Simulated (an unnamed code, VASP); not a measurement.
# Cross-check of Al2O3 between VASP and the unnamed code, part 2 of 2

Aim: how closely do two programs agree when they are given the same cell, functional and k mesh?

VASP 6.6.1 and the unnamed code.

So far: The starting structure; VASP: single point, HSE06.

## Step 3: unnamed code: single point, HSE06

Level of this step: the unnamed code beside VASP: Kohn-Sham DFT, plane waves, HSE06 (unnamed code).

The unnamed code runs on its default PAW (the set named soft_2) files.

The same cell, functional, mesh and smearing now go to the unnamed code, which takes its cutoff from its data sets.

The input, input.yaml:

```yaml
crystal:
  lattice:
    - [2.8843249483, 0.0, 0.0]
    - [-1.4421624742, 2.497898678, 0.0]
    - [0.0, 0.0, 9.33675446]
  atoms:
    - { symbol: Al, position: [0.0, 0.0, 0.8527330855] }
    - { symbol: Al, position: [0.0, 0.0, 0.1472669145] }
    - { symbol: O, position: [0.3333333333, 0.6666666667, 0.7831730848] }
    - { symbol: O, position: [0.6666666667, 0.3333333333, 0.0] }
    - { symbol: O, position: [0.3333333333, 0.6666666667, 0.2168269152] }
hamiltonian:
  xc: { exchange: pbe, correlation: pbe, exx: { coeff: 0.25, omega: 0.2 } }
  pseudopotentials: { kind: paw }
kpoints:
  mp_grid: { grid: [6, 6, 2] }
scf:
  occupations: { method: gaussian, width: 0.01 }
  n_extra_bands: 5
output:
  forces: true
  stress: true
  eigenvalues: true
```

On the command line:

```sh
> dft run input.yaml --threads 4 --pin off --max-ram 9216MiB --backend cpu --events-out ev --progress --plain --runs-dir out
```

Numbers of over 12 decimals in the logs are rounded to 6 here.

The program printed:

```text
Warning: output.stress: scf.convergence.dr2_threshold = 1e-7 eV (the SCF's general default) is looser than the 5e-10 eV advised for a printed stress (1e-10 eV for each atom of the cell: 5). What an SCF threshold leaves in a stress goes as its square root, and in the free energy as the threshold itself, and one threshold admits the most on a small cell: [figures from the program's tests cut] Set scf.convergence.dr2_threshold to 5e-10 eV or tighter. The threshold is an SCF's pass mark: one that does not reach it within its budget of iterations ends unconverged, or closes short of it on a stop that the run arms, and scf.convergence.dr2_threshold's page says what that costs each kind of run
Warning: output.stress: scf.exx.energy_threshold = 1e-6 eV is looser than the 5e-8 eV advised for a stress under a hybrid functional (1e-8 eV for each atom of the cell: 5). Every SCF of the exchange loop can meet its threshold on dr2 while the loop round them stops early: no threshold on dr2 bounds what that leaves in the stress. Set scf.exx.energy_threshold to 5e-8 eV or tighter. The threshold is the loop's pass mark: a loop that does not reach it within its budget of cycles ends unconverged, and scf.exx.energy_threshold's page has the law
scf.n_extra_bands = 5 over 12 filled bands (N_el = 24.0): the run solves 17 bands
Engine: dft, aarch64-unknown-linux-gnu
Pseudopotentials: kind: paw
Pseudopotential: Al, paw, valence charge 3, recommended cutoff 420 eV (normal), Al.paw
Pseudopotential: O, paw, valence charge 6, recommended cutoff 420 eV (normal), O.paw
Functional definition: unnamed
  parameter a_1 = 0.25
  parameter omega_1 = 0.2/angstrom
  exchange = pbe_x + (-a_1)*pbe_x_sr(omega_1) + a_1*exact_x_sr(omega_1)
  correlation = pbe_c
Crystal: 5 atoms, lattice volume = 67.269 Å³
Basis set: ecut = 420 eV, 1315 PW (Γ), exchange–correlation on 40×40×128 points (8 copies of the dense FFT grid, shifted against one another)
Bands: 17, of which v1, the nominal top of the filled ones, is band 12 counted from 1 (11 counted from 0)
Symmetry: 12 space group operations
Space group: P-6m2 (ITA 187), of the structure as read, at distance tolerance 4.1e-5 Å
k-points: 14 of 72 (time reversal used)
Non-local potential: Al, projectors of the file, l = 0: 2, l = 1: 2, l = 2: 1
Non-local potential: O, projectors of the file, l = 0: 2, l = 1: 2, l = 2: 1
PAW form: soft (Blöchl's): semilocal exchange-correlation on the pseudo side does not see the compensation charge
PAW frozen core: Al, regenerated for the run's functional, and the local potential with it (the file was generated under x = pbe(κ = 0.804, μ = 0.219515), c = pbe(β = 0.066725))
PAW frozen core: O, regenerated for the run's functional, and the local potential with it (the file was generated under x = pbe(κ = 0.804, μ = 0.219515), c = pbe(β = 0.066725))
PAW one-centre angular grid: Al, 110 points (default); XC on 64 Gauss nodes
PAW one-centre angular grid: O, 110 points (default); XC on 96 Gauss nodes
Initial density: superposition of atomic densities (neutral atoms: chi_scale 0, normalization atom), corrected by the library's trained network
Initial wavefunctions: pseudopotential atomic-orbital guess
Functional: x = pbe(κ = 0.804, μ = 0.219515), c = pbe(β = 0.066725), warm-up for x = pbe(κ = 0.804, μ = 0.219515) + 0.25 (exact − pbe) at short range (hse, ω = 0.2 Å⁻¹), c = pbe(β = 0.066725)
SCF iter   1: F=—  HF=-2783.772571 eV  |F-HF|=—  |Δ(HF+E_count)|=         —  Δρ=2.85e-3  dr2=1.44e-2  ethr=1.77e-3  ⟨swp⟩=10.6  Hψ=1321  notcnv=0
preconditioner: auto → none  [insulator: Δε(μ)=4.907 eV  Ē_g=16.083 eV  σ=0.010 eV  W_gap=1.00  n_scr=6 (ndim 8)  ℏωp=22.2 eV  f_vac=0.294  D(μ)=0.00/eV (n_scr^D=0)]
SCF iter   2: F=—  HF=-2783.773161 eV  |F-HF|=—  |Δ(HF+E_count)|=   5.91e-4  Δρ=2.91e-3  dr2=5.80e-3  ethr=6.02e-5  ⟨swp⟩=5.4  Hψ=788  notcnv=0  defer=6
iter 3 solved again at ethr=1.86e-6 eV; its pass at ethr=2.41e-5 eV (dr2=4.46e-4 eV) is discarded
SCF iter   3: F=-2783.774416 eV  HF=-2783.772815 eV  |F-HF|=1.60e-3  |Δ(HF+E_count)|=   3.46e-4  Δρ=8.71e-4  dr2=4.49e-4  ethr=1.86e-6  ⟨swp⟩=2.6  Hψ=1142  notcnv=0  defer=1
SCF 1 stopped early in 3 iterations: F = -2783.774416 eV  dr2 = 4.49e-4
  greatest PAW one-centre occupation: 0.862 electrons in one spin orbital (limit 2), on the O atom at site 4 (counted from 0), in its partial waves of l = 0
Initial density: handed on by an earlier stage of this run
Initial wavefunctions: those handed on with the density
Functional: x = pbe(κ = 0.804, μ = 0.219515) + 0.25 (exact − pbe) at short range (hse, ω = 0.2 Å⁻¹), c = pbe(β = 0.066725)
Exchange kernel: α = 0.2500, screened, ω = 0.2000 Å⁻¹, Wigner–Seitz truncation, v(0) = 1120.4884 eV·Å³, q-mesh 6×6×2, nearest image of the exchange supercell L = 17.31 Å, pair-density grid 15×15×45, without the augmentation charges, whose exchange is taken in its separable form by FFT convolution over the k-point mesh (sized by the pseudopotential files, 18×18×64 at the most), smooth part of the exact exchange by density-matrix convolution
Frozen-core exchange: fock
SCF iter   1: F=—  HF=-2784.331850 eV  |F-HF|=—  |Δ(HF+E_count)|=         —  Δρ=6.47e-3  dr2=1.89e-2  ethr=1.87e-5  ⟨swp⟩=6.4  Hψ=1065  notcnv=0
preconditioner: auto → none  [insulator: Δε(μ)=6.642 eV  Ē_g=18.535 eV  σ=0.010 eV  W_gap=1.00  n_scr=6 (ndim 8)  ℏωp=22.2 eV  f_vac=0.292  D(μ)=0.00/eV (n_scr^D=0)]
SCF iter   2: F=—  HF=-2784.326177 eV  |F-HF|=—  |Δ(HF+E_count)|=   5.67e-3  Δρ=3.57e-3  dr2=3.75e-3  ethr=1.87e-5  ⟨swp⟩=5.1  Hψ=760  notcnv=0
SCF iter   3: F=—  HF=-2784.333432 eV  |F-HF|=—  |Δ(HF+E_count)|=   7.26e-3  Δρ=1.49e-3  dr2=1.57e-3  ethr=1.24e-5  ⟨swp⟩=4.9  Hψ=721  notcnv=0  defer=1
SCF iter   4: F=—  HF=-2784.332912 eV  |F-HF|=—  |Δ(HF+E_count)|=   5.20e-4  Δρ=1.65e-4  dr2=2.39e-5  ethr=6.34e-6  ⟨swp⟩=3.6  Hψ=650  notcnv=0  defer=1
SCF iter   5: F=—  HF=-2784.333000 eV  |F-HF|=—  |Δ(HF+E_count)|=   8.72e-5  Δρ=1.63e-4  dr2=1.67e-5  ethr=5.91e-8  ⟨swp⟩=4.2  Hψ=775  notcnv=0
SCF iter   6: F=-2784.332986 eV  HF=-2784.332995 eV  |F-HF|=9.04e-6  |Δ(HF+E_count)|=   4.40e-6  Δρ=1.87e-5  dr2=6.05e-7  ethr=5.91e-8  ⟨swp⟩=3.0  Hψ=502  notcnv=0
SCF 2 stopped early in 6 iterations: F = -2784.332986 eV  dr2 = 6.05e-7
  Residual-converged pass: ⟨swp⟩=4.6  Hψ=735  notcnv=0  max |occ|·‖R‖ = 6.4e-6 eV (tolerance 6.7e-6 eV)  dr2=5.99e-7  dr2_onsite=1.70e-8  max |Δocc| = 0.0e0
  greatest PAW one-centre occupation: 0.865 electrons in one spin orbital (limit 2), on the O atom at site 4 (counted from 0), in its partial waves of l = 0
hybrid outer 1: dexx = +9.015e-3 eV, tail = 1.20e-5 eV
Exchange kernel: α = 0.2500, screened, ω = 0.2000 Å⁻¹, Wigner–Seitz truncation, v(0) = 1120.4884 eV·Å³, q-mesh 6×6×2, nearest image of the exchange supercell L = 17.31 Å, pair-density grid 15×15×45, without the augmentation charges, whose exchange is taken in its separable form by FFT convolution over the k-point mesh (sized by the pseudopotential files, 18×18×64 at the most), smooth part of the exact exchange by density-matrix convolution
Frozen-core exchange: fock
SCF iter   1: F=—  HF=-2784.333022 eV  |F-HF|=—  |Δ(HF+E_count)|=         —  Δρ=4.02e-5  dr2=7.34e-7  ethr=2.50e-7  ⟨swp⟩=5.4  Hψ=590  notcnv=0
preconditioner: auto → none  [insulator: Δε(μ)=6.597 eV  Ē_g=18.476 eV  σ=0.010 eV  W_gap=1.00  n_scr=6 (ndim 8)  ℏωp=22.2 eV  f_vac=0.295  D(μ)=0.00/eV (n_scr^D=0)]
SCF iter   2: F=—  HF=-2784.333022 eV  |F-HF|=—  |Δ(HF+E_count)|=   7.35e-8  Δρ=1.59e-5  dr2=1.13e-7  ethr=2.66e-9  ⟨swp⟩=3.8  Hψ=590  notcnv=0
SCF iter   3: F=—  HF=-2784.333022 eV  |F-HF|=—  |Δ(HF+E_count)|=   9.12e-8  Δρ=1.03e-5  dr2=4.14e-8  ethr=4.09e-10  ⟨swp⟩=3.9  Hψ=532  notcnv=0  defer=8
SCF iter   4: F=—  HF=-2784.333022 eV  |F-HF|=—  |Δ(HF+E_count)|=   7.19e-9  Δρ=4.47e-6  dr2=6.49e-9  ethr=1.65e-10  ⟨swp⟩=3.4  Hψ=525  notcnv=0  defer=3
SCF iter   5: F=-2784.333022 eV  HF=-2784.333022 eV  |F-HF|=1.02e-9  |Δ(HF+E_count)|=   3.76e-9  Δρ=1.55e-6  dr2=1.56e-9  ethr=1.92e-11  ⟨swp⟩=3.4  Hψ=648  notcnv=0  defer=2
SCF 3 converged in 5 iterations: F = -2784.333022 eV  dr2 = 1.56e-9
  Residual-converged pass: ⟨swp⟩=3.2  Hψ=566  notcnv=0  max |occ|·‖R‖ = 7.0e-7 eV (tolerance 7.0e-7 eV)  dr2=1.62e-9  dr2_onsite=8.79e-11  max |Δocc| = 0.0e0
hybrid outer 2: dexx = +1.201e-7 eV, tail = 5.80e-9 eV, Δε = 1.62e-3 eV (about 4.10e-5 eV left of the loop's levels), ΔF = 5.80e-3 eV/Å (tail 6.12e-4)
hybrid SCF converged: 2 outer / 11 inner (+3 warm-up), last move |dexx| = 1.20e-7 eV, tail = 5.80e-9 eV
Stability not checked: this state was not tested for a lower state beside it, because the functional holds exact exchange (a hybrid, or Hartree-Fock), whose exchange loop this test does not read (fock_operator; see scf.lower_state_search)
Free energy (F): -2784.333022 eV
Frozen-core exchange: fock
Harris-Foulkes:  -2784.333022 eV  (|F-HF|=1.02e-9)
Internal energy: -2784.333022 eV  (E = F + TS)
E sigma→0 (E₀):  -2784.333022 eV
Fermi energy:    3.976943 eV
--- Per-component energies (eV) ---
  E_band       = -144.744255
  E_kinetic    = 590.733092
  E_local      = -2706.028279  (includes V_loc(G=0)·N_el)
  E_nonlocal   = 158.528117
  E_hartree    = 1160.075393
  E_xc         = -245.899827
  E_vxc        = -276.898078  (∫ρ·V_xc dr)
  E_exx        = -67.973618  (= α·E_x^exact, valence–valence)
  E_paw        = -1402.965534  (= ΣΔE_a)
  E_vpaw       = -95.290057  (= ΣTr[D̂ρ^β])
  E_aug_tail   = 0.007507  (compensation charges beyond the density's cutoff)
  E_ewald      = -270.640073
  E_core_change = -0.169799  (= ΣΔE_core)
  E_smearing   = -0.000000  (= −TS)
  E_closure    = -0.000002  (closes the sum)
  Σ components = -2784.333022   (vs F -2784.333022, Δ=-4.55e-13)
--- Forces (eV/Å), atoms counted from 1 ---
  atom   1  Al    -0.00000000    -0.00000000    -0.08473459
  atom   2  Al    -0.00000000    -0.00000000     0.08473459
  atom   3  O      0.00000000     0.00000000    -0.07816437
  atom   4  O     -0.00000000    -0.00000000     0.00000000
  atom   5  O      0.00000000     0.00000000     0.07816437
  max |Σ_I F_I| component: 2.04e-16 eV/Å
--- Stress (GPa, compression-positive) ---
       -4.476542       0.000000       0.000000
        0.000000      -4.476542       0.000000
        0.000000       0.000000       1.292504
  P = ⅓ Tr σ = -2.5535 GPa (-25.535 kbar)
--- Band table (eV; the first three rows and the last of 14) ---
  k-point 0: bands = [... 8 lower, -0.7707, 0.0864, 0.0864, 0.4359, 7.2755, 9.6428, 10.4099, 11.4854, ... 1 higher]
  k-point 1: bands = [... 8 lower, -0.7710, 0.0863, 0.0863, 0.3999, 7.4514, 9.1898, 10.4560, 11.9505, ... 1 higher]
  k-point 2: bands = [... 8 lower, -0.9750, -0.4278, -0.0130, 0.6784, 8.6623, 10.2693, 11.2573, 12.4639, ... 1 higher]
  k-point 13: bands = [... 8 lower, -2.3164, -0.6586, -0.6494, 0.6107, 12.4573, 12.5501, 13.7755, 14.8951, ... 1 higher]
```

It took 8.7 s on 4 threads of Arm Neoverse V1, shared host; peak memory 0.81 GiB; 30 s of CPU time.

In the SCF lines HF is the Harris–Foulkes energy and dr2 the Hartree energy of the density residual, in eV; the loop may stop once dr2 is under the threshold and the program's other checks hold. Hψ counts applications of the Hamiltonian.

The run ends at a pressure of -2.55 GPa, with forces up to 0.085 eV/Å.

## Step 4: Side by side

Known differences besides the PAW data sets themselves: exact exchange at q = 0 is treated differently, which shows on coarse meshes; VASP keeps PBE cores, the unnamed code makes them for the functional; VASP takes a coarser grid for exact exchange (PRECFOCK = Fast). Total energies have different zeros and are not compared.

The two programs side by side:

```csv
quantity,unnamed code,VASP,difference
gap on the k mesh (eV),6.597,6.572,+0.025
```

Forces (eV/Å; atoms numbered as in POSCAR):

```csv
atom,"unnamed code x, y, z","VASP x, y, z"
Al1,"0.000, 0.000, -0.085","0.000, 0.000, -0.126"
Al2,"0.000, 0.000, 0.085","0.000, 0.000, 0.126"
O3,"0.000, 0.000, -0.078","0.000, 0.000, -0.064"
O4,"0.000, 0.000, 0.000","0.000, 0.000, 0.000"
O5,"0.000, 0.000, 0.078","0.000, 0.000, 0.064"
```

The forces differ by 16 meV/Å r.m.s., which is 31.1 % of the r.m.s. force of 0.05 eV/Å (both taken over all components).

## Step 5: Looking for the cause

The difference is large enough to ask for its cause, so further runs change the set-up of one program at a time, as the table lists.

```csv
run,r.m.s. force difference (meV/Å)
as above,16
"cores kept as stored, as VASP does",15
```

The further unnamed-code run took 8.5 s on 4 threads of Arm Neoverse V1, shared host.

## Step 6: VASP: single point, PBE-EpsX

With cell and atoms fixed, the geometry can't cause a difference; cores, projectors, grids and the points listed under the comparison can.

The input, INCAR:

```
SYSTEM = Al2O3
PREC = Accurate
ENCUT = 420
EDIFF = 1E-08
NELM = 100
ISMEAR = 0
SIGMA = 0.01
LREAL = .FALSE.
ALGO = Normal
LHFCALC = .TRUE.
AEXX = 0.415
GGA = PE
LASPH = .TRUE.
NBANDS = 18
PRECFOCK = Fast
LORBIT = 11
LWAVE = .TRUE.
LCHARG = .FALSE.
KPAR = 4
```

The input, POSCAR:

```
Al2O3
1.0
    2.8843249483      0.0000000000      0.0000000000
   -1.4421624742      2.4978986780      0.0000000000
    0.0000000000      0.0000000000      9.3367544600
Al O
2 3
Direct
    0.0000000000      0.0000000000      0.8527330855
    0.0000000000      0.0000000000      0.1472669145
    0.3333333333      0.6666666667      0.7831730848
    0.6666666667      0.3333333333      0.0000000000
    0.3333333333      0.6666666667      0.2168269152
```

The input, KPOINTS:

```
Automatic mesh
0
Gamma
6 6 2
0 0 0
```

PAW data sets: Al and O (PBE family, release 64).

The WAVECAR or CHGCAR of an earlier step is read.

On the command line:

```sh
> mpirun -np 4 vasp_std
```

The program printed:

```text
[... set-up lines as in an earlier step ...]
 entering main loop
       N       E                     dE             d eps       ncg     rms          rms(c)
DAV:   1    -0.529497100392E+02   -0.52950E+02   -0.41803E+00   716   0.157E+01    0.252E+01
DAV:   2    -0.530112725458E+02   -0.61563E-01   -0.23428E-01   604   0.354E+00    0.208E+01
DAV:   3    -0.529869565944E+02    0.24316E-01   -0.43902E-02   640   0.156E+00    0.141E+01
DAV:   4    -0.529855758601E+02    0.13807E-02   -0.15039E-02   592   0.841E-01    0.897E+00
[...]
DAV:  14    -0.529839852509E+02    0.46058E-07   -0.18404E-07   550   0.337E-03    0.425E-02
DAV:  15    -0.529839852373E+02    0.13642E-07   -0.10270E-07   550   0.235E-03    0.243E-02
DAV:  16    -0.529839852336E+02    0.37030E-08   -0.61387E-08   552   0.177E-03
   1 F= -.52983985E+02 E0= -.52983985E+02  d E =-.438878E-32
 writing wavefunctions
```

OUTCAR, selected parts (step 6):

```text
 POSITION                                       TOTAL-FORCE (eV/Angst)
 -----------------------------------------------------------------------------------
      0.00000      0.00000      7.96176        -0.000000      0.000000     -0.224365
      0.00000      0.00000      1.37500        -0.000000      0.000000      0.224365
     -0.00000      1.66527      7.31229         0.000000      0.000000      0.210751
      1.44216      0.83263      0.00000         0.000000      0.000000      0.000000
     -0.00000      1.66527      2.02446         0.000000      0.000000     -0.210751
 -----------------------------------------------------------------------------------
    total drift:                                0.000002     -0.000004      0.000001

  FREE ENERGIE OF THE ION-ELECTRON SYSTEM (eV)
  ---------------------------------------------------
  free  energy   TOTEN  =       -52.9839852336 eV

  energy  without entropy=      -52.9839852336  energy(sigma->0) =      -52.98398523

[... 2 parts as in an earlier step ...]

[... 1 further part left out ...]
[key lines of the parts left out:]
E-fermi :  -1.7979
```

## Step 7: unnamed code: single point, PBE-EpsX

The same cell, functional, mesh and smearing now go to the unnamed code, which takes its cutoff from its data sets.

Changes to input.yaml since step 3:

```diff
@@ -12,3 +12,3 @@
 hamiltonian:
-  xc: { exchange: pbe, correlation: pbe, exx: { coeff: 0.25, omega: 0.2 } }
+  xc: { exchange: pbe, correlation: pbe, exx: { coeff: 0.415 } }
   pseudopotentials: { kind: paw }
```

On the command line:

```sh
> dft run input.yaml --threads 4 --pin off --max-ram 9216MiB --backend cpu --events-out ev --progress --plain --runs-dir out
```

The program printed:

```text
[...]
Crystal: 5 atoms, lattice volume = 67.269 Å³
Basis set: ecut = 420 eV, 1315 PW (Γ), exchange–correlation on 40×40×128 points (8 copies of the dense FFT grid, shifted against one another)
Bands: 17, of which v1, the nominal top of the filled ones, is band 12 counted from 1 (11 counted from 0)
Symmetry: 12 space group operations
[...]
k-points: 14 of 72 (time reversal used)
[...]
--- Band table (eV; the first three rows and the last of 14) ---
  k-point 0: bands = [... 8 lower, -2.3292, -1.3953, -1.3953, -1.0835, 8.1929, 10.4824, 11.4327, 12.4084, ... 1 higher]
  k-point 1: bands = [... 8 lower, -2.3294, -1.3954, -1.3954, -1.1161, 8.3965, 9.9985, 11.4401, 12.9339, ... 1 higher]
  k-point 2: bands = [... 8 lower, -2.5442, -1.9818, -1.5062, -0.8419, 9.6189, 11.1224, 12.3058, 13.4527, ... 1 higher]
  k-point 13: bands = [... 8 lower, -3.9336, -2.2894, -2.2153, -0.9392, 13.6506, 13.6802, 14.9284, 15.9371, ... 1 higher]
[key lines of the parts left out:]
Free energy (F): -2785.800813 eV
Fermi energy:    3.675487 eV
P = ⅓ Tr σ = -5.7290 GPa (-57.290 kbar)
```

The job ended after 10 s (4 threads; peak memory 0.81 GiB).

The run ends at a pressure of -5.73 GPa, with forces up to 0.21 eV/Å.

## Step 8: Differences

Both answers:

```csv
quantity,unnamed code,VASP,difference
gap on the k mesh (eV),9.035,9.008,+0.027
```

Forces (eV/Å; atoms numbered as in POSCAR):

```csv
atom,"unnamed code x, y, z","VASP x, y, z"
Al1,"0.000, 0.000, -0.186","0.000, 0.000, -0.224"
Al2,"0.000, 0.000, 0.186","0.000, 0.000, 0.224"
O3,"0.000, 0.000, 0.207","0.000, 0.000, 0.211"
O4,"0.000, 0.000, 0.000","0.000, 0.000, 0.000"
O5,"0.000, 0.000, -0.207","0.000, 0.000, -0.211"
```

The forces differ by 14 meV/Å r.m.s., which is 12.6 % of the r.m.s. force of 0.11 eV/Å (both taken over all components).

## Step 9: What moves the difference

The difference is large enough to ask for its cause, so further runs change the set-up of one program at a time, as the table lists.

```csv
run,r.m.s. force difference (meV/Å)
as above,14
"cores kept as stored, as VASP does",15
```

The further unnamed-code run took 8.8 s on 4 threads of Arm Neoverse V1, shared host.

## Step 10: Outcome

```yaml
r_m_s_force_difference_single_point_hse06: 16 meV/Å
r_m_s_force_difference_single_point_pbe_epsx: 14 meV/Å
```

What this shows: The r.m.s. force difference is 16 meV/Å (single point, HSE06), beyond the 12 meV/Å picked in this series as the mark of a large difference. For single point, HSE06: no further run halves the r.m.s. force difference; only the unnamed code's side was varied. For single point, PBE-EpsX: no further run halves the r.m.s. force difference; only the unnamed code's side was varied. 4 further runs on this material are not shown. How closely two codes agree says nothing of how well the functional describes the real material.

[Lines on the potential files, build, host, timing and source positions are cut from VASP's logs without a mark.]

[Logs are printed without paths, hosts, clocks, repeated set-up lines and the standing remarks that a program may print on its own settings, such as how far it seeks lower states.]

[Hosts, paths, dates, database ids (printed as entryN), source tags and the programs' standing remarks are cut or masked in the printed files.]
